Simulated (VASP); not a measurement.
# AgB2 (P6/mmm) in VASP: a series of runs, part 2 of 2

VASP 6.6.1.

## (3) Single point, r2SCAN

INCAR reads:

```
SYSTEM = AgB2
PREC = Normal
ENCUT = 460
EDIFF = 1E-6
ISMEAR = 0
SIGMA = 0.05
LREAL = .False.
LASPH = .True.
NELM = 100
ALGO = Normal
ISIF = 2
LWAVE = .False.
LCHARG = .False.
METAGGA = R2SCAN
LMIXTAU = .True.
ADDGRID = .False.
```

KPOINTS reads:

```
regular mesh
0
Gamma
  4 4 3
  0 0 0
```

POSCAR reads:

```
AgB2
1.0
    3.0000000000      0.0000000000      0.0000000000
   -1.5000000000      2.5980762114      0.0000000000
    0.0000000000      0.0000000000      3.2400000000
Ag B
1 2
Direct
    0.0000000000      0.0000000000      0.0000000000
    0.6666666667      0.3333333333      0.5000000000
    0.3333333333      0.6666666667      0.5000000000
```

Potentials or basis: VASP PAW PBE potentials, release 64 (Ag, B).

Command:

```console
$ cat potpaw_PBE.64/Ag/POTCAR potpaw_PBE.64/B/POTCAR > POTCAR
$ mpirun -np 1 vasp_std > vasp.out
```

OUTCAR:

```text
SYSTEM = AgB2
   PREC = Normal
   ENCUT = 460
   EDIFF = 1E-6
   ISMEAR = 0
   LREAL = .False.
   LASPH = .True.
   NELM = 100
   ISIF = 2
   METAGGA = R2SCAN

 Found      8 irreducible k-points:

 Following reciprocal coordinates:
            Coordinates               Weight
  0.000000  0.000000  0.000000      1.000000
  0.250000 -0.000000  0.000000      6.000000
  0.500000 -0.000000  0.000000      3.000000
  0.250000  0.250000  0.000000      6.000000
  0.000000  0.000000  0.333333      2.000000
  0.250000 -0.000000  0.333333     12.000000
   k-points           NKPTS =      8   k-points in BZ     NKDIM =      8   number of bands    NBANDS=     12
   number of dos      NEDOS =    301   number of ions     NIONS =      3
   total plane-waves  NPLWV =   4608
   dimension x,y,z NGX =    16 NGY =   16 NGZ =   18
   dimension x,y,z NGXF=    32 NGYF=   32 NGZF=   36
   ions per type =               1   2
   NGX,Y,Z   is equivalent  to a cutoff of   8.87,  8.87,  9.24 a.u.
   NGXF,Y,Z  is equivalent  to a cutoff of  17.73, 17.73, 18.47 a.u.
 SYSTEM =  AgB2
   PREC   = normal    normal or accurate (medium, high low for compatibility)
   ISTART =      0    job   : 0-new  1-cont  2-samecut
   ICHARG =      2    charge: 1-file 2-atom 10-const
   ISPIN  =      1    spin polarized calculation?
   LNONCOLLINEAR =      F non collinear calculations
   LSORBIT =      F    spin-orbit coupling
   LASPH  =      T    aspherical Exc in radial PAW
   ENCUT  =  460.0 eV  33.81 Ry    5.81 a.u.   5.25  5.25  5.67*2*pi/ulx,y,z
   NELM   =    100;   NELMIN=  2; NELMDL= -5     # of ELM steps
   EDIFF  = 0.1E-05   stopping-criterion for ELM
   LREAL  =      F    real-space projection
   EDIFFG = 0.1E-04   stopping-criterion for IOM
   NSW    =      0    number of steps for IOM
   IBRION =     -1    ionic relax: 0-MD 1-quasi-New 2-CG
   NFREE  =      0    steps in history (QN), initial steepest desc. (CG)
   ISIF   =      2    stress and relaxation
   ISYM   =      2    0-nonsym 1-usesym 2-fastsym
   POTIM  = 0.5000    time-step for ionic-motion
   TEBEG  =    0.0;   TEEND  =   0.0 temperature during run
   PSTRESS=    0.0 pullay stress
   NELECT =      17.0000    total number of electrons
   NUPDOWN=      -1.0000    fix difference up-down
   EMIN   =  10.00;   EMAX   =-10.00  energy-range for DOS
   EFERMI =   0.00;   METHOD = LEGACY
   ISMEAR =     0;   SIGMA  =   0.05  broadening in eV -4-tet -1-fermi 0-gaus
   EFERMI_NEDOS =   21; number of points for ismear=-14 and -15
   IALGO  =     38    algorithm
   IMIX   =      4    mixing-type and parameters
     AMIX     =   0.40;   BMIX     =  1.00
     AMIX_MAG =   1.60;   BMIX_MAG =  1.00
  volume/ion in A,a.u.               =       8.42        56.81
  Fermi-wavevector in a.u.,A,eV,Ry     =   1.434779  2.711340 28.008838  2.058591
  Thomas-Fermi vector in A             =   2.554150
   LORBIT       =      0    0 simple, 1 ext, 2 COOP (PROOUT), +10 PAW based schemes
   METAGGA = R2SCAN    functional components
   LHFCALC =     F    Hartree Fock is set to
   AEXX    =    0.0000 exact exchange contribution
   IVDW    =     0    specifies the selected vdW correction
   LEPSILON=     F    determine dielectric tensor
   LRPA    =     F    only Hartree local field effects (RPA)
 non-spin polarized calculation
 Gauss-broadening in eV      SIGMA  =   0.05
  energy-cutoff  :      460.00
  volume of cell :       25.25
 maximum number of plane-waves:       571
   NGX = 11   NGY = 11   NGZ = 11

 number of electron      16.9999970 magnetization

 Free energy of the ion-electron system (eV)
  ---------------------------------------------------
  ext. energy  EPLUGINS =         0.00000000
  ---------------------------------------------------
  free energy    TOTEN  =       -32.99306539 eV

  energy without entropy =      -32.98581163  energy(sigma->0) =      -32.98943851

 E-fermi :  10.4531     XC(G=0): -14.2714

 val. band max:       10.4323906804   @ k =   0.2500  -0.0000   0.3333
 cond. band min:      10.5065781137   @ k =   0.5000  -0.0000   0.3333
 fundamental gap:      0.0741874333
 Fermi energy:        10.4531331590

 k-point     1 :       0.0000    0.0000    0.0000
  band No.  band energies     occupation
      1      -4.5303      2.00000
      2       3.3971      2.00000
      3       3.8233      2.00000
      4       3.8233      2.00000
      5       5.4667      2.00000
      6       5.4667      2.00000
      7       7.2860      2.00000
      8      11.7043      0.00000
      9      11.7043      0.00000
     10      16.4940      0.00000
     11      16.4940      0.00000
     12      16.7922      0.00000

 k-point     2 :       0.2500   -0.0000    0.0000
  band No.  band energies     occupation
      1      -3.2999      2.00000
      2       2.8234      2.00000
      3       3.7183      2.00000
      4       3.8308      2.00000
      5       4.5926      2.00000
      6       5.3065      2.00000
      7       8.3427      2.00000
      8       9.1328      2.00000
      9      10.3678      1.98421
     10      16.5217      0.00000
     11      17.9050      0.00000
     12      18.2462      0.00000

 k-point     3 :       0.5000   -0.0000    0.0000
  band No.  band energies     occupation
      1      -0.4032      2.00000
      2       0.1932      2.00000
      3       3.0994      2.00000
      4       3.3397      2.00000
      5       5.1514      2.00000
      6       5.9898      2.00000
      7       7.0432      2.00000
      8       7.2335      2.00000
      9      13.8140      0.00000
     10      15.2241      0.00000
     11      17.3734      0.00000
     12      17.3969      0.00000

 k-point     4 :       0.2500    0.2500    0.0000
  band No.  band energies     occupation
      1      -1.0617      2.00000
      2       1.7040      2.00000
      3       2.8647      2.00000
      4       3.4736      2.00000
      5       4.5808      2.00000
      6       5.4609      2.00000
      7       6.6708      2.00000
      8       7.1750      2.00000
      9      13.7400      0.00000
     10      16.1983      0.00000
     11      18.0103      0.00000
     12      20.4421      0.00000

 k-point     5 :       0.0000    0.0000    0.3333
  band No.  band energies     occupation
      1      -3.1940      2.00000
      2       1.7965      2.00000
      3       4.2865      2.00000
      4       4.2866      2.00000
      5       4.8598      2.00000
      6       4.8598      2.00000
      7       5.8074      2.00000
      8      10.6627      0.00000
      9      10.6627      0.00000
     10      18.0701      0.00000
     11      18.9923      0.00000
     12      18.9923      0.00000

 k-point     6 :       0.2500   -0.0000    0.3333
  band No.  band energies     occupation
      1      -2.2997      2.00000
      2       2.3649      2.00000
      3       3.6835      2.00000
      4       3.9971      2.00000
      5       4.0679      2.00000
      6       5.1450      2.00000
      7       6.5686      2.00000
      8       9.3834      2.00000
      9      10.4324      1.44259
     10      16.3286      0.00000
     11      17.8568      0.00000
     12      21.7707      0.00000

 [... further k-points ...]

------------------------ aborting loop because EDIFF is reached ----------------------------------------

  FORCE on cell =-STRESS in cart. coord.  units (eV):
  Direction    XX          YY          ZZ          XY          YZ          ZX
  --------------------------------------------------------------------------------------
  -------------------------------------------------------------------------------------
  Total        6.1383248      6.1383248     13.4069476      0.0000000      0.0000000      0.0000000
  in kB      389.4415620    389.4415620    850.5940577      0.0000000      0.0000000      0.0000000
  external PRESSURE =     543.1590606 kB  Pullay stress =       0.0000000 kB

 VOLUME and BASIS-vectors are now :
 -----------------------------------------------------------------------------
  energy-cutoff  :      460.00
  volume of cell :       25.25
      direct lattice vectors                 reciprocal lattice vectors
     3.000000000  0.000000000  0.000000000     0.333333333  0.192450090  0.000000000
    -1.500000000  2.598076211  0.000000000     0.000000000  0.384900179  0.000000000
     0.000000000  0.000000000  3.240000000     0.000000000  0.000000000  0.308641975

 POSITION                                       TOTAL-FORCE (eV/Angst)
 -----------------------------------------------------------------------------------
      0.00000      0.00000      0.00000         0.000000      0.000000      0.000000
      1.50000      0.86603      1.62000         0.000000     -0.000000     -0.000000
     -0.00000      1.73205      1.62000        -0.000000      0.000000      0.000000
 -----------------------------------------------------------------------------------
    total drift:                                0.000000     -0.000000     -0.000000

  FREE ENERGIE OF THE ION-ELECTRON SYSTEM (eV)
  ---------------------------------------------------
  free  energy   TOTEN  =       -32.9930653928 eV

  energy  without entropy=      -32.9858116256  energy(sigma->0) =      -32.98943851
```

stdout:

```text
POSCAR found type information on POSCAR AgB
 POSCAR found :  2 types and       3 ions
 scaLAPACK will be used
 -----------------------------------------------------------------------------
|                                                                             |
|                                                                             |
|     You enforced a specific xc type in the INCAR file but a different       |
|     I HOPE YOU KNOW WHAT YOU ARE DOING!                                     |
|                                                                             |
 -----------------------------------------------------------------------------

 LDA part: xc-table for (None), standard interpolation
 POSCAR, INCAR and KPOINTS ok, starting setup
 FFT: planning ... GRIDC
 FFT: planning ... GRID_SOFT
 FFT: planning ... GRID
 WAVECAR not read
 entering main loop
```

Run time: 7.3 s. Hardware: 1 thread of Intel Xeon 6975P-C (Granite Rapids), shared host; peak memory 0.11 GiB.

These settings aren't checked as converged: the numbers below hold their error.

Results:

* Free energy: -32.9931 eV
* Pressure: 54.3 GPa
* Band gap on the k mesh: none (metal or under the smearing width)

Caveat: the k mesh is coarse (spacing up to 0.65 Å⁻¹), so the values aren't converged; the pressure on the cell as given is tens of GPa; the PAW data sets were made with another functional, which shifts forces and pressure a little.

## (4) Single point, r2SCAN

INCAR is that of step 3.

KPOINTS is that of step 3.

POSCAR reads:

```
AgB2
1.0
    3.0000000000      0.0000000000      0.0000000000
   -1.5000000000      2.5980762114      0.0000000000
    0.0000000000      0.0000000000      3.2400000000
Ag B
1 2
Direct
    0.0172000000      0.0014340000     -0.0107780000
    0.6537670000      0.3220700000      0.4709270000
    0.3421410000      0.7037590000      0.5156140000
```

Potentials or basis: VASP PAW PBE potentials, release 64 (Ag, B).

Command:

```console
$ cat potpaw_PBE.64/Ag/POTCAR potpaw_PBE.64/B/POTCAR > POTCAR
$ mpirun -np 1 vasp_std > vasp.out
```

OUTCAR:

```text
SYSTEM = AgB2
   PREC = Normal
   ENCUT = 460
   EDIFF = 1E-6
   ISMEAR = 0
   LREAL = .False.
   LASPH = .True.
   NELM = 100
   ISIF = 2
   METAGGA = R2SCAN

 Found     26 irreducible k-points:

 Following reciprocal coordinates:
            Coordinates               Weight
  0.000000  0.000000  0.000000      1.000000
  0.250000 -0.000000  0.000000      2.000000
  0.000000  0.250000  0.000000      2.000000
 -0.250000  0.250000  0.000000      2.000000
  0.500000 -0.000000  0.000000      1.000000
[... 159 lines left out ...]
      8       7.4509      2.00000
      9      12.8658      0.00000
     10      15.5896      0.00000
     11      17.4008      0.00000
     12      17.6309      0.00000

 [... further k-points ...]
[... 5 lines left out ...]
  --------------------------------------------------------------------------------------
  -------------------------------------------------------------------------------------
  Total        6.0832653      8.1790627     13.1130262     -0.0065639      0.1724663      0.0462467
  in kB      385.9483476    518.9146919    831.9464276     -0.4164445     10.9419995      2.9340874
  external PRESSURE =     578.9364891 kB  Pullay stress =       0.0000000 kB

 VOLUME and BASIS-vectors are now :
 -----------------------------------------------------------------------------
  energy-cutoff  :      460.00
  volume of cell :       25.25
      direct lattice vectors                 reciprocal lattice vectors
     3.000000000  0.000000000  0.000000000     0.333333333  0.192450090  0.000000000
    -1.500000000  2.598076211  0.000000000     0.000000000  0.384900179  0.000000000
     0.000000000  0.000000000  3.240000000     0.000000000  0.000000000  0.308641975

 POSITION                                       TOTAL-FORCE (eV/Angst)
 -----------------------------------------------------------------------------------
      0.04945      0.00373      3.20508        -0.202239      0.044336      0.226548
      1.47820      0.83676      1.52580         0.277913      1.368748      0.882131
     -0.02922      1.82842      1.67059        -0.075674     -1.413084     -1.108679
 -----------------------------------------------------------------------------------
    total drift:                                0.000845      0.000496     -0.000985

  FREE ENERGIE OF THE ION-ELECTRON SYSTEM (eV)
  ---------------------------------------------------
  free  energy   TOTEN  =       -32.8795151415 eV

  energy  without entropy=      -32.8737973027  energy(sigma->0) =      -32.87665622
```

Wall time 8.9 s (1 thread of Intel Xeon 6975P-C (Granite Rapids), shared host); peak memory 0.12 GiB.

These settings aren't checked as converged: the numbers below hold their error.

What came out:

```
Free energy            : -32.8795 eV
Pressure               : 57.9 GPa
Largest force          : 1.798 eV/Å
Band gap on the k mesh : none (metal or under the smearing width)
```

Caveat: the k mesh is coarse (spacing up to 0.65 Å⁻¹), so the values aren't converged; the PAW data sets were made with another functional, which shifts forces and pressure a little.
